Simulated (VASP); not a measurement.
# YSe (Fm-3m) in VASP: a series of runs

Runs on YSe. Level: r2SCAN. Tasks: single point.

Everything below comes from runs of VASP 6.6.1. Logs are shortened: lines on timing, memory, paths and dates and some standing lists are left out, and cuts for length are marked.

## 1. The cell of the first run

It takes space group Fm-3m (No. 225, cubic). The conventional cell has a = 5.750 Å, b = 5.750 Å, c = 5.750 Å, α = 90.00°, β = 90.00°, γ = 90.00°. Within 3.8 Å of Y (site symmetry m-3m) lie 6 Se at 2.88 Å. Within 3.8 Å of Se (site symmetry m-3m) lie 6 Y at 2.88 Å.

## 2. Single point, r2SCAN

File POSCAR:

```
YSe
1.0
    0.0000000000      2.8750000000      2.8750000000
    2.8750000000      0.0000000000      2.8750000000
    2.8750000000      2.8750000000      0.0000000000
Y Se
1 1
Direct
    0.0000000000      0.0000000000      0.0000000000
    0.5000000000      0.5000000000      0.5000000000
```

File INCAR.step1:

```
SYSTEM = YSe
PREC = Accurate
ENCUT = 520
ISMEAR = 0
SIGMA = 0.15
LREAL = .FALSE.
LASPH = .TRUE.
NELM = 60
NBANDS = 16
GGA = PE
ALGO = Normal
EDIFF = 1E-4
LWAVE = .TRUE.
LCHARG = .FALSE.
```

File INCAR.step2:

```
SYSTEM = YSe
PREC = Accurate
ENCUT = 520
EDIFF = 1E-7
ISMEAR = 0
SIGMA = 0.15
LREAL = .FALSE.
LASPH = .TRUE.
NELM = 60
ALGO = Normal
ISIF = 2
LWAVE = .FALSE.
LCHARG = .FALSE.
METAGGA = R2SCAN
LMIXTAU = .TRUE.
NBANDS = 16
ISTART = 1
```

File KPOINTS:

```
regular mesh
0
G
  14 14 14
  0 0 0
```

Potentials or basis: VASP PAW PBE potentials, release 64 (Y_sv, Se).

Command:

```console
> cat potpaw_PBE.64/Y_sv/POTCAR potpaw_PBE.64/Se/POTCAR > POTCAR
> cp INCAR.step1 INCAR
> mpirun -np 1 vasp_std > vasp.out
> cp INCAR.step2 INCAR
> mpirun -np 1 vasp_std > vasp.out
```

OUTCAR:

```text
SYSTEM = YSe
   PREC = Accurate
   ENCUT = 520
   EDIFF = 1E-7
   ISMEAR = 0
   LREAL = .FALSE.
   LASPH = .TRUE.
   NELM = 60
   ISIF = 2
   METAGGA = R2SCAN
   ISTART = 1

 ion  position               nearest neighbor table
   1  0.000  0.000  0.000-   2 2.88   2 2.88   2 2.88   2 2.88   2 2.88   2 2.88
   2  0.500  0.500  0.500-   1 2.88   1 2.88   1 2.88   1 2.88   1 2.88   1 2.88

  LATTYP: Found a face centered cubic cell.
 ALAT       =     5.7500000000

  Lattice vectors:

 A1 = (   0.0000000000,   2.8750000000,   2.8750000000)
 A2 = (   2.8750000000,   0.0000000000,   2.8750000000)
 A3 = (   2.8750000000,   2.8750000000,   0.0000000000)

Analysis of symmetry for initial positions (statically):
=====================================================================
 Subroutine PRICEL returns:
 Original cell was already a primitive cell.

 Routine SETGRP: Setting up the symmetry group for a
 face centered cubic supercell.

 Subroutine GETGRP returns: Found 48 space group operations
 (whereof 48 operations were pure point group operations)
 out of a pool of 48 trial point group operations.

The static configuration has the point symmetry O_h .

Analysis of symmetry for dynamics (positions and initial velocities):
=====================================================================
 Subroutine PRICEL returns:
 Original cell was already a primitive cell.

 Routine SETGRP: Setting up the symmetry group for a
 face centered cubic supercell.

 Subroutine GETGRP returns: Found 48 space group operations
 (whereof 48 operations were pure point group operations)
 out of a pool of 48 trial point group operations.

The dynamic configuration has the point symmetry O_h .

 Subroutine INISYM returns: Found 48 space group operations
 (whereof 48 operations are pure point group operations),
 and found     1 'primitive' translations

----------------------------------------------------------------------------------------

                                     Primitive cell

  volume of cell :      47.5273

  direct lattice vectors                    reciprocal lattice vectors
     0.000000000  2.875000000  2.875000000    -0.173913043  0.173913043  0.173913043
     2.875000000  0.000000000  2.875000000     0.173913043 -0.173913043  0.173913043
     2.875000000  2.875000000  0.000000000     0.173913043  0.173913043 -0.173913043

  length of vectors
     4.065863992  4.065863992  4.065863992     0.301226227  0.301226227  0.301226227

  position of ions in fractional coordinates (direct lattice)
     0.000000000  0.000000000  0.000000000
     0.500000000  0.500000000  0.500000000

  ion indices of the primitive-cell ions
   primitive index   ion index
                 1           1
                 2           2

----------------------------------------------------------------------------------------

 KPOINTS: regular mesh

Automatic generation of k-mesh.
 Grid dimensions read from file:
 generate k-points for:   14   14   14

 Generating k-lattice:

  Cartesian coordinates                     Fractional coordinates (reciprocal lattice)
    -0.012422360  0.012422360  0.012422360     0.071428571  0.000000000  0.000000000
     0.012422360 -0.012422360  0.012422360     0.000000000  0.071428571  0.000000000
     0.012422360  0.012422360 -0.012422360     0.000000000  0.000000000  0.071428571

  Length of vectors
     0.021516159  0.021516159  0.021516159

  Shift w.r.t. Gamma in fractional coordinates (k-lattice)
     0.000000000  0.000000000  0.000000000

 Subroutine IBZKPT returns following result:
 ===========================================

 Found    104 irreducible k-points:

 Following reciprocal coordinates:
            Coordinates               Weight
  0.000000  0.000000  0.000000      1.000000
  0.071429  0.000000  0.000000      8.000000
  0.142857  0.000000  0.000000      8.000000
  0.214286  0.000000  0.000000      8.000000
  0.285714  0.000000  0.000000      8.000000
  0.357143  0.000000  0.000000      8.000000
[... 16 lines left out ...]
  0.214286  0.142857  0.000000     24.000000
  0.285714  0.142857  0.000000     24.000000
 [... further k-points ...]
   k-points           NKPTS =    104   k-points in BZ     NKDIM =    104   number of bands    NBANDS=     16
   number of dos      NEDOS =    301   number of ions     NIONS =      2
   total plane-waves  NPLWV =  27000
   dimension x,y,z NGX =    30 NGY =   30 NGZ =   30
   dimension x,y,z NGXF=    60 NGYF=   60 NGZF=   60
   ions per type =               1   1
   NGX,Y,Z   is equivalent  to a cutoff of  12.27, 12.27, 12.27 a.u.
   NGXF,Y,Z  is equivalent  to a cutoff of  24.53, 24.53, 24.53 a.u.
 SYSTEM =  YSe
   PREC   = accura    normal or accurate (medium, high low for compatibility)
   ISTART =      1    job   : 0-new  1-cont  2-samecut
   ICHARG =      0    charge: 1-file 2-atom 10-const
   ISPIN  =      1    spin polarized calculation?
   LNONCOLLINEAR =      F non collinear calculations
   LSORBIT =      F    spin-orbit coupling
   LASPH  =      T    aspherical Exc in radial PAW
   ENCUT  =  520.0 eV  38.22 Ry    6.18 a.u.   7.56  7.56  7.56*2*pi/ulx,y,z
   NELM   =     60;   NELMIN=  2; NELMDL=  0     # of ELM steps
   EDIFF  = 0.1E-06   stopping-criterion for ELM
   LREAL  =      F    real-space projection
   EDIFFG = 0.1E-05   stopping-criterion for IOM
   NSW    =      0    number of steps for IOM
   IBRION =     -1    ionic relax: 0-MD 1-quasi-New 2-CG
   NFREE  =      0    steps in history (QN), initial steepest desc. (CG)
   ISIF   =      2    stress and relaxation
   ISYM   =      2    0-nonsym 1-usesym 2-fastsym
   POTIM  = 0.5000    time-step for ionic-motion
   TEBEG  =    0.0;   TEEND  =   0.0 temperature during run
   PSTRESS=    0.0 pullay stress
   NELECT =      17.0000    total number of electrons
   NUPDOWN=      -1.0000    fix difference up-down
   EMIN   =  10.00;   EMAX   =-10.00  energy-range for DOS
   EFERMI =   0.00;   METHOD = LEGACY
   ISMEAR =     0;   SIGMA  =   0.15  broadening in eV -4-tet -1-fermi 0-gaus
   EFERMI_NEDOS =   21; number of points for ismear=-14 and -15
   IALGO  =     38    algorithm
   IMIX   =      4    mixing-type and parameters
     AMIX     =   0.40;   BMIX     =  1.00
     AMIX_MAG =   1.60;   BMIX_MAG =  1.00
  volume/ion in A,a.u.               =      23.76       160.37
  Fermi-wavevector in a.u.,A,eV,Ry     =   1.162099  2.196050 18.374329  1.350475
  Thomas-Fermi vector in A             =   2.298664
   LORBIT       =      0    0 simple, 1 ext, 2 COOP (PROOUT), +10 PAW based schemes
   METAGGA = R2SCAN    functional components
   LHFCALC =     F    Hartree Fock is set to
   AEXX    =    0.0000 exact exchange contribution
   IVDW    =     0    specifies the selected vdW correction
   LEPSILON=     F    determine dielectric tensor
   LRPA    =     F    only Hartree local field effects (RPA)
 non-spin polarized calculation
 Gauss-broadening in eV      SIGMA  =   0.15
  energy-cutoff  :      520.00
  volume of cell :       47.53
 maximum number of plane-waves:      1299
   NGX = 15   NGY = 15   NGZ = 15

 number of electron      17.0000001 magnetization

 Free energy of the ion-electron system (eV)
  ---------------------------------------------------
  ext. energy  EPLUGINS =         0.00000000
  ---------------------------------------------------
  free energy    TOTEN  =       -38.63243126 eV

  energy without entropy =      -38.62029030  energy(sigma->0) =      -38.62636078

 E-fermi :   6.2184     XC(G=0): -10.6648

 val. band max:        6.2039310768   @ k =   0.5000   0.2857   0.1429
 cond. band min:       6.2224814429   @ k =   0.2857   0.0714   0.0000
 fundamental gap:      0.0185503661
 Fermi energy:         6.2184064791

 k-point     1 :       0.0000    0.0000    0.0000
  band No.  band energies     occupation
      1     -39.2356      2.00000
      2     -18.5431      2.00000
      3     -18.5431      2.00000
      4     -18.5431      2.00000
      5      -9.8162      2.00000
      6       2.6873      2.00000
[... 8 lines left out ...]
     15      12.7301      0.00000
     16      18.2356      0.00000

 k-point     2 :       0.0714    0.0000    0.0000
  band No.  band energies     occupation
      1     -39.2348      2.00000
      2     -18.5579      2.00000
      3     -18.5439      2.00000
      4     -18.5439      2.00000
      5      -9.7686      2.00000
      6       2.3614      2.00000
[... 8 lines left out ...]
     15      12.9390      0.00000
     16      17.5885      0.00000

 k-point     3 :       0.1429    0.0000    0.0000
  band No.  band energies     occupation
      1     -39.2325      2.00000
      2     -18.5987      2.00000
      3     -18.5462      2.00000
      4     -18.5462      2.00000
      5      -9.6331      2.00000
      6       1.6300      2.00000
[... 8 lines left out ...]
     15      13.4633      0.00000
     16      16.5109      0.00000

 k-point     4 :       0.2143    0.0000    0.0000
  band No.  band energies     occupation
      1     -39.2293      2.00000
      2     -18.6565      2.00000
      3     -18.5495      2.00000
      4     -18.5495      2.00000
      5      -9.4310      2.00000
      6       0.8064      2.00000
[... 8 lines left out ...]
     15      13.8069      0.00000
     16      15.9116      0.00000
[... 324 lines left out ...]
 k-point    22 :       0.1429    0.1429    0.0000
  band No.  band energies     occupation
      1     -39.2315      2.00000
      2     -18.5935      2.00000
      3     -18.5578      2.00000
      4     -18.5578      2.00000
      5      -9.5941      2.00000
      6       1.1783      2.00000
[... 8 lines left out ...]
     15      13.7456      0.00000
     16      16.3472      0.00000

 k-point    23 :       0.2143    0.1429    0.0000
  band No.  band energies     occupation
      1     -39.2291      2.00000
      2     -18.6290      2.00000
      3     -18.5645      2.00000
      4     -18.5613      2.00000
      5      -9.4687      2.00000
      6       0.7046      2.00000
[... 8 lines left out ...]
     15      14.1988      0.00000
     16      15.2781      0.00000

 k-point    24 :       0.2857    0.1429    0.0000
  band No.  band energies     occupation
      1     -39.2260      2.00000
      2     -18.6789      2.00000
      3     -18.5700      2.00000
      4     -18.5644      2.00000
      5      -9.2977      2.00000
      6       0.2385      2.00000
[... 8 lines left out ...]
     15      13.8407      0.00000
     16      14.7943      0.00000

 [... further k-points ...]
[... 5 lines left out ...]
  --------------------------------------------------------------------------------------
  -------------------------------------------------------------------------------------
  Total        0.1281555      0.1281555      0.1281555     -0.0000000     -0.0000000      0.0000000
  in kB        4.3202049      4.3202049      4.3202049     -0.0000000     -0.0000000      0.0000000
  external PRESSURE =       4.3202049 kB  Pullay stress =       0.0000000 kB

 VOLUME and BASIS-vectors are now :
 -----------------------------------------------------------------------------
  energy-cutoff  :      520.00
  volume of cell :       47.53
      direct lattice vectors                 reciprocal lattice vectors
     0.000000000  2.875000000  2.875000000    -0.173913043  0.173913043  0.173913043
     2.875000000  0.000000000  2.875000000     0.173913043 -0.173913043  0.173913043
     2.875000000  2.875000000  0.000000000     0.173913043  0.173913043 -0.173913043

 POSITION                                       TOTAL-FORCE (eV/Angst)
 -----------------------------------------------------------------------------------
      0.00000      0.00000      0.00000         0.000000     -0.000000     -0.000000
      2.87500      2.87500      2.87500        -0.000000      0.000000      0.000000
 -----------------------------------------------------------------------------------
    total drift:                               -0.000000      0.000000      0.000000

  FREE ENERGIE OF THE ION-ELECTRON SYSTEM (eV)
  ---------------------------------------------------
  free  energy   TOTEN  =       -38.6324312589 eV

  energy  without entropy=      -38.6202903049  energy(sigma->0) =      -38.62636078
```

It took 4.6 min on 1 thread of Intel Xeon Platinum 8488C (Sapphire Rapids), shared host; peak memory 0.25 GiB.

What came out:

```
Free energy            : -38.6324 eV
Pressure               : 0.4 GPa
Band gap on the k mesh : zero (an odd number of electrons rules out a gap without spin polarisation)
```

Caveat: the PAW data sets were made with another functional, which shifts forces and pressure a little; an odd number of electrons without spin polarisation forces a metal; a magnetic or distorted state may lie lower.

## 3. Single point, r2SCAN

POSCAR is that of step 2.

INCAR.step1: that of step 2 with these lines changed.

```diff
@@ -7,3 +7,3 @@
 LASPH = .TRUE.
-NELM = 60
+NELM = 100
 NBANDS = 16
```

INCAR.step2: that of step 2 with these lines changed.

```diff
@@ -3,3 +3,3 @@
 ENCUT = 520
-EDIFF = 1E-7
+EDIFF = 1E-6
 ISMEAR = 0
@@ -8,3 +8,3 @@
 LASPH = .TRUE.
-NELM = 60
+NELM = 100
 ALGO = Normal
```

File KPOINTS:

```
Automatic mesh
0
G
  16 16 16
  0 0 0
```

Potentials or basis: VASP PAW PBE potentials, release 64 (Y_sv, Se).

Command:

```console
> cat potpaw_PBE.64/Y_sv/POTCAR potpaw_PBE.64/Se/POTCAR > POTCAR
> cp INCAR.step1 INCAR
> mpirun -np 1 vasp_std > vasp.out
> cp INCAR.step2 INCAR
> mpirun -np 1 vasp_std > vasp.out
```

OUTCAR:

```text
SYSTEM = YSe
   PREC = Accurate
   ENCUT = 520
   EDIFF = 1E-6
   ISMEAR = 0
   LREAL = .FALSE.
   LASPH = .TRUE.
   NELM = 100
   ISIF = 2
   METAGGA = R2SCAN
   ISTART = 1

 ion  position               nearest neighbor table
   1  0.000  0.000  0.000-   2 2.88   2 2.88   2 2.88   2 2.88   2 2.88   2 2.88
   2  0.500  0.500  0.500-   1 2.88   1 2.88   1 2.88   1 2.88   1 2.88   1 2.88

  LATTYP: Found a face centered cubic cell.
 ALAT       =     5.7500000000

  Lattice vectors:

 A1 = (   0.0000000000,   2.8750000000,   2.8750000000)
 A2 = (   2.8750000000,   0.0000000000,   2.8750000000)
 A3 = (   2.8750000000,   2.8750000000,   0.0000000000)

Analysis of symmetry for initial positions (statically):
=====================================================================
 Subroutine PRICEL returns:
 Original cell was already a primitive cell.

 Routine SETGRP: Setting up the symmetry group for a
 face centered cubic supercell.

 Subroutine GETGRP returns: Found 48 space group operations
 (whereof 48 operations were pure point group operations)
 out of a pool of 48 trial point group operations.

The static configuration has the point symmetry O_h .

[... 155 lines left out ...]
  ---------------------------------------------------
  free energy    TOTEN  =       -38.63389661 eV

  energy without entropy =      -38.62336924  energy(sigma->0) =      -38.62863293

 E-fermi :   6.2232     XC(G=0): -10.6646

 val. band max:        6.2066101006   @ k =   0.0625   0.0625   0.0000
 cond. band min:       6.2313129032   @ k =  -0.4375   0.3125   0.1250
 fundamental gap:      0.0247028027
 Fermi energy:         6.2231666774

 k-point     1 :       0.0000    0.0000    0.0000
  band No.  band energies     occupation
      1     -39.2354      2.00000
      2     -18.5429      2.00000
      3     -18.5429      2.00000
      4     -18.5429      2.00000
      5      -9.8163      2.00000
      6       2.6873      2.00000
[... 433 lines left out ...]
      3     -18.5489      2.00000
      4     -18.5426      2.00000
      5      -9.7211      2.00000
      6       2.0397      2.00000
[... 8 lines left out ...]
     15      13.1437      0.00000
     16      17.0222      0.00000

 [... further k-points ...]
[... 5 lines left out ...]
  --------------------------------------------------------------------------------------
  -------------------------------------------------------------------------------------
  Total        0.1271733      0.1271733      0.1271733     -0.0000000     -0.0000000      0.0000000
  in kB        4.2870922      4.2870922      4.2870922     -0.0000000     -0.0000000      0.0000000
  external PRESSURE =       4.2870922 kB  Pullay stress =       0.0000000 kB

 VOLUME and BASIS-vectors are now :
 -----------------------------------------------------------------------------
  energy-cutoff  :      520.00
  volume of cell :       47.53
      direct lattice vectors                 reciprocal lattice vectors
     0.000000000  2.875000000  2.875000000    -0.173913043  0.173913043  0.173913043
     2.875000000  0.000000000  2.875000000     0.173913043 -0.173913043  0.173913043
     2.875000000  2.875000000  0.000000000     0.173913043  0.173913043 -0.173913043

 POSITION                                       TOTAL-FORCE (eV/Angst)
 -----------------------------------------------------------------------------------
      0.00000      0.00000      0.00000        -0.000000      0.000000      0.000000
      2.87500      2.87500      2.87500         0.000000     -0.000000     -0.000000
 -----------------------------------------------------------------------------------
    total drift:                               -0.000000      0.000000      0.000000

  FREE ENERGIE OF THE ION-ELECTRON SYSTEM (eV)
  ---------------------------------------------------
  free  energy   TOTEN  =       -38.6338966094 eV

  energy  without entropy=      -38.6233692420  energy(sigma->0) =      -38.62863293
```

OUTCAR.step1:

```text
SYSTEM = YSe
   PREC = Accurate
   ENCUT = 520
   ISMEAR = 0
   LREAL = .FALSE.
   LASPH = .TRUE.
[... 677 lines left out ...]
      0.00000      0.00000      0.00000         0.000000      0.000000     -0.000000
      2.87500      2.87500      2.87500        -0.000000     -0.000000      0.000000
 -----------------------------------------------------------------------------------
    total drift:                               -0.000000      0.000000      0.000000

  FREE ENERGIE OF THE ION-ELECTRON SYSTEM (eV)
  ---------------------------------------------------
  free  energy   TOTEN  =       -13.4935197935 eV

  energy  without entropy=      -13.4822750660  energy(sigma->0) =      -13.48789743
```

Run time: 5 min. Hardware: 1 thread of Intel Xeon Platinum 8488C (Sapphire Rapids), shared host; peak memory 0.28 GiB.

What came out:

| Item | Value |
| --- | --- |
| Free energy | -38.6339 eV |
| Pressure | 0.4 GPa |
| Band gap on the k mesh | zero (an odd number of electrons rules out a gap without spin polarisation) |

Caveat: the PAW data sets were made with another functional, which shifts forces and pressure a little; an odd number of electrons without spin polarisation forces a metal; a magnetic or distorted state may lie lower.

The gap in the log of VASP goes by the Fermi energy; the results here count the filled bands.